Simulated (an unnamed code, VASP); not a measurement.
# SnO (Romarchite): VASP beside the unnamed code, part 2 of 2

Aim: how closely do two programs agree when they are given the same cell, functional and k mesh? The cell is taken from a series of runs on this material, whose earlier steps may have relaxed, scaled, displaced or heated it; both programs get it as it stands.

VASP 6.6.1 and the unnamed code.

So far: The structure; VASP: zone-centre phonons, PBE with D3(BJ).

## 3. The unnamed code: zone-centre phonons, PBE with D3(BJ)

Level of this step: the unnamed code beside VASP: Kohn-Sham DFT, plane waves, PBE with D3(BJ) (unnamed code).

The unnamed code runs on its PAW soft_1 files.

The same cell, functional, mesh and smearing now go to the unnamed code, which takes its cutoff from its data sets.

The input, input.yaml:

```yaml
crystal:
  lattice:
    - [3.7824803122, 0.0, 0.0]
    - [0.0, 3.7824803122, 0.0]
    - [0.0, 0.0, 4.5055615223]
  atoms:
    - { symbol: O, position: [0.0, 0.0, 0.0] }
    - { symbol: O, position: [0.5, 0.5, 0.0] }
    - { symbol: Sn, position: [0.5, 0.0, 0.2578996755] }
    - { symbol: Sn, position: [0.0, 0.5, 0.7421003245] }
kpoints:
  mp_grid: { grid: [12, 12, 10] }
hamiltonian:
  xc: pbe
  dispersion: d3bj
  pseudopotentials: { kind: paw, paw: { folder: soft_1 } }
scf:
  occupations: { method: methfessel_paxton, width: 0.2 }
output:
  eigenvalues: true
phonons:
  method: dfpt
```

Run with:

```
dft run input.yaml --threads 8 --pin off --max-ram 16384MiB --backend cpu --events-out ev --progress --plain --runs-dir out
```

Numbers of over 12 decimals in the logs are rounded to 6 here.

Log:

```text
zone centre: on kpoints.mp_grid the ground state, and the responses unless they are solved on pairs of k-points, stand on 294 of the mesh's 1440 k-points, reduced under 4 symmetry operations, with k and −k counted as one. Each operation leaves every solved displacement unchanged or reverses it
Engine: dft, aarch64-unknown-linux-gnu
Pseudopotentials: kind: paw
Pseudopotential: O, paw, valence charge 6, recommended cutoff 420 eV (normal), soft_1/O.paw
Pseudopotential: Sn, paw, valence charge 14, recommended cutoff 420 eV (normal), soft_1/Sn.paw
Functional definition: PBE
  parameter kappa = 0.804
  parameter beta = 0.066725
  exchange = pbe_x(kappa = kappa, mu = beta*pi^2/3)
  correlation = pbe_c(beta = beta)
Crystal: 4 atoms, lattice volume = 64.462 Å³
Basis set: ecut = 420 eV, 1255 PW (Γ), exchange–correlation on 60×60×64 points (8 copies of the dense FFT grid, shifted against one another)
Bands: 24, of which v1, the nominal top of the filled ones, is band 20 counted from 1 (19 counted from 0)
Symmetry: 16 space group operations
k-points: 294 of 1440 (irreducible under 4 space group operations, time reversal used)
Non-local potential: O, projectors of the file, l = 0: 2, l = 1: 2, l = 2: 1
Non-local potential: Sn, projectors of the file, l = 0: 2, l = 1: 2, l = 2: 2, l = 3: 1
PAW form: soft (Blöchl's): semilocal exchange-correlation on the pseudo side does not see the compensation charge
PAW one-centre angular grid: O, 110 points (default); XC on 64 Gauss nodes
PAW one-centre angular grid: Sn, 590 points (default); XC on 64 Gauss nodes
Initial density: superposition of atomic densities (chi_scale 0.1, normalization cell, long waves kept (reshape's long-wave potential 0.11 eV rms))
Initial wavefunctions: pseudopotential atomic-orbital guess
Functional: x = pbe(κ = 0.804, μ = 0.219515), c = pbe(β = 0.066725)
SCF iter   1: F=—  HF=-13184.907708 eV  |F-HF|=—  |Δ(HF+E_count)|=         —  Δρ=4.90e-2  dr2=1.98e0  ethr=3.10e-3  ⟨swp⟩=5.4  Hψ=31461  notcnv=0
preconditioner: auto → Kerker (q_TF=auto, 2.520 Å⁻¹)  [metal: Δε(μ)=0.040 eV  Ē_g=18.579 eV  σ=0.200 eV  W_gap=0.17  n_scr=18 (ndim 8)  ℏωp=29.3 eV  f_vac=0.000  D(μ)=0.40/eV (n_scr^D=0)]
SCF iter   2: F=—  HF=-13184.587975 eV  |F-HF|=—  |Δ(HF+E_count)|=   3.20e-1  S|Δr|=    0.00e0  Δρ=2.67e-2  dr2=7.27e-1  ethr=3.10e-3  ⟨swp⟩=3.0  Hψ=16165  notcnv=0
SCF iter   3: F=—  HF=-13184.449401 eV  |F-HF|=—  |Δ(HF+E_count)|=   1.39e-1  S|Δr|=    0.00e0  Δρ=1.49e-2  dr2=1.80e-1  ethr=1.82e-3  ⟨swp⟩=2.6  Hψ=13803  notcnv=0
SCF iter   4: F=—  HF=-13184.423311 eV  |F-HF|=—  |Δ(HF+E_count)|=   2.61e-2  S|Δr|=    0.00e0  Δρ=5.09e-3  dr2=2.13e-2  ethr=4.50e-4  ⟨swp⟩=2.4  Hψ=11559  notcnv=0
SCF iter   5: F=—  HF=-13184.421944 eV  |F-HF|=—  |Δ(HF+E_count)|=   1.37e-3  S|Δr|=    0.00e0  Δρ=1.52e-3  dr2=2.53e-3  ethr=5.32e-5  ⟨swp⟩=2.6  Hψ=12676  notcnv=0
SCF iter   6: F=—  HF=-13184.422335 eV  |F-HF|=—  |Δ(HF+E_count)|=   3.91e-4  S|Δr|=    0.00e0  Δρ=6.45e-4  dr2=3.74e-4  ethr=6.34e-6  ⟨swp⟩=3.0  Hψ=12967  notcnv=0
SCF iter   7: F=—  HF=-13184.422440 eV  |F-HF|=—  |Δ(HF+E_count)|=   1.04e-4  S|Δr|=    0.00e0  Δρ=1.88e-4  dr2=3.02e-5  ethr=9.34e-7  ⟨swp⟩=3.0  Hψ=13591  notcnv=0
SCF iter   8: F=—  HF=-13184.422451 eV  |F-HF|=—  |Δ(HF+E_count)|=   1.17e-5  S|Δr|=    0.00e0  Δρ=7.01e-5  dr2=2.88e-6  ethr=7.54e-8  ⟨swp⟩=2.8  Hψ=12243  notcnv=0
SCF iter   9: F=—  HF=-13184.422453 eV  |F-HF|=—  |Δ(HF+E_count)|=   1.24e-6  S|Δr|=    0.00e0  Δρ=2.59e-5  dr2=3.55e-7  ethr=7.20e-9  ⟨swp⟩=2.1  Hψ=12791  notcnv=0
SCF iter  10: F=—  HF=-13184.422453 eV  |F-HF|=—  |Δ(HF+E_count)|=   5.78e-9  S|Δr|=    0.00e0  Δρ=4.56e-6  dr2=1.00e-8  ethr=8.87e-10  ⟨swp⟩=2.0  Hψ=11898  notcnv=0
SCF iter  11: F=—  HF=-13184.422453 eV  |F-HF|=—  |Δ(HF+E_count)|=   9.04e-9  S|Δr|=    0.00e0  Δρ=8.52e-7  dr2=2.85e-10  ethr=2.51e-11  ⟨swp⟩=2.0  Hψ=9633  notcnv=0
SCF iter  12: F=—  HF=-13184.422453 eV  |F-HF|=—  |Δ(HF+E_count)|=  5.95e-10  S|Δr|=    0.00e0  Δρ=2.53e-7  dr2=3.36e-11  ethr=1.00e-12  ⟨swp⟩=2.3  Hψ=12112  notcnv=0
SCF iter  13: F=-13184.422453 eV  HF=-13184.422453 eV  |F-HF|=1.82e-12  |Δ(HF+E_count)|=  2.18e-11  S|Δr|=    0.00e0  Δρ=7.58e-8  dr2=3.26e-12  ethr=1.00e-12  ⟨swp⟩=6.7  Hψ=33107  notcnv=0
SCF 1 converged in 13 iterations: F = -13184.422453 eV  dr2 = 3.26e-12
  greatest PAW one-centre occupation: 0.994 electrons in one spin orbital (limit 2), on the Sn atom at site 3 (counted from 0), in its partial waves of l = 2
DFPT response loops at Γ: preconditioner auto → Kerker (q_TF=auto, 2.520 Å⁻¹) (partly filled bands, converged f_vac=0.002); β = 1.00, the filter's whole step (`scf.mixing.beta` (0.50) is not read by the response loops under this deck's `scf.mixing.preconditioner`; to damp them name `kerker` or `kerker_dos`, under which they read `scf.mixing.beta`, and type it under 1.00, their step now; both keys bind the ground state too); Broyden in place of MSR1
SCF converged after 13 iterations
Stability not checked: this state was not tested for a lower state beside it, because cold or Methfessel-Paxton smearing, or corrected tetrahedra, fill the levels in a way that the test cannot read (fill_not_monotonic; see scf.lower_state_search)
Free energy (F): -13184.422453 eV
Harris-Foulkes:  -13184.422453 eV  (|F-HF|=1.82e-12)
Internal energy: -13184.420966 eV  (E = F + TS)
E sigma→0 (E₀):  -13184.422081 eV
Entropy (-TS):   -0.001487 eV (-0.372 meV/atom)
Fermi energy:    11.250661 eV
--- Per-component energies (eV) ---
  E_band       = -137.449258
  E_kinetic    = 674.771065
  E_local      = -2669.646394  (includes V_loc(G=0)·N_el)
  E_nonlocal   = 395.389010
  E_hartree    = 1269.794860
  E_xc         = -395.559427
  E_vxc        = -344.059181  (∫ρ·V_xc dr)
  E_paw        = -9064.466415  (= ΣΔE_a)
  E_vpaw       = -733.495483  (= ΣTr[D̂ρ^β])
  E_aug_tail   = 0.002070  (compensation charges beyond the density's cutoff)
  E_ewald      = -3393.682654
  E_disp       = -1.023080  (pairwise vdW)
  E_smearing   = -0.001487  (= −TS)
  E_closure    = 0.000000  (closes the sum)
  Σ components = -13184.422453   (vs F -13184.422453, Δ=0.00e0)
--- Band table (eV; the first three rows and the last of 294) ---
  k-point 0: bands = [... 16 lower, 7.7157, 8.0662, 8.0662, 11.3110, 13.8511, 15.4872, 15.4872, 16.7027]
  k-point 1: bands = [... 16 lower, 7.7035, 8.0648, 8.0648, 11.2814, 13.6483, 15.1765, 15.1765, 16.5853]
  k-point 2: bands = [... 16 lower, 7.6719, 8.0609, 8.0609, 11.1230, 13.2565, 14.6052, 14.6052, 16.0832]
  k-point 293: bands = [... 16 lower, 8.1206, 8.1206, 8.7283, 8.7283, 13.4004, 13.4004, 16.0769, 16.0769]
--- Phonons (Γ-DFPT): 4 representative perturbations + reference, on 294 of 1440 k-points (Σ response iterations 14) ---
  k mesh reduced under 4 symmetry operations, with k and −k counted as one. Each operation leaves every solved displacement unchanged or reverses it
  ASR residual: 2.591e-5 → 0.000e0 eV/Å²; symmetrization residual: 2.947e-6 eV/Å²
  pairwise dispersion correction: d3bj (s6 = 1.0, s8 = 0.7875, a1 = 0.4289, a2_bohr = 4.4407), with the weights of each atom's references fixed at the reference crystal's, and the forces and stress that the weights' published response gives there kept as a pressure on the atom's counted neighbours (hamiltonian.dispersion)
  ASR residual per site (eV/Å²): 2.59e-5 2.59e-5 1.32e-5 1.32e-5
  Γ frequencies (cm⁻¹): 0.00 0.00 0.00 119.29 119.29 208.40 278.77 278.77 357.55 359.70 480.40 480.40
  non-analytic LO–TO correction: not included (Born effective charges unavailable; polar crystals: no LO–TO splitting at Γ)
```

It took 34 s on 8 threads of Arm Neoverse V1, shared host; peak memory 1.6 GiB.

The column dr2 measures how far the density is from self-consistency, as an energy; F and HF (Harris–Foulkes) agree once it is small.

## 4. Side by side

Known differences besides the potentials themselves: the cutoff is 420 eV in the unnamed code and 600 eV in VASP; the unnamed code takes the dispersion share of the force constants at frozen C6 weights, VASP differentiates the full forces; VASP uses finite displacements, the unnamed code perturbation theory. Total energies have different zeros and are not compared.

The two programs side by side:

```tsv
quantity	unnamed code	VASP	difference
optical mode 1 to 2 (cm⁻¹)	119.3	120.7	-1.15 %
optical mode 3 (cm⁻¹)	208.4	209.4	-0.48 %
optical mode 4 to 5 (cm⁻¹)	278.8	283.5	-1.67 %
optical mode 6 (cm⁻¹)	357.6	361.0	-0.96 %
optical mode 7 (cm⁻¹)	359.7	361.7	-0.55 %
optical mode 8 to 9 (cm⁻¹)	480.4	482.9	-0.51 %
```

Modes are paired by rising frequency, not by their patterns, so a pair may set unlike modes beside each other; they are those without the splitting of longitudinal modes.

## 5. What came out

```yaml
r_m_s_difference_of_the_optical_zone_centre_modes_each_program_s_sorted_by_frequency_zone_centre_phonons_pbe_with_d3_bj: 2.9 cm⁻¹
difference_in_optical_mode_4_to_5_zone_centre_phonons_pbe_with_d3_bj: -1.7 %
```

In words: The r.m.s. difference of the optical zone-centre modes, each program's sorted by frequency is 2.9 cm⁻¹ (zone-centre phonons, PBE with D3(BJ)). Among the rows given in per cent, the largest difference of the zone-centre phonons, PBE with D3(BJ) pair is in optical mode 4 to 5, -1.7 %. How closely two codes agree says nothing of how well the functional describes the real material.

[Lines on the potential files, build, host, timing and source positions are cut from VASP's logs without a mark.]

[Logs are printed without paths, hosts, clocks, repeated set-up lines and the standing remarks that a program may print on its own settings, such as how far it seeks lower states.]

[Hosts, paths, dates, database ids (printed as entryN), source tags and the programs' standing remarks are cut or masked in the printed files.]

[VASP runs that did not converge can be left out without a line of their own.]
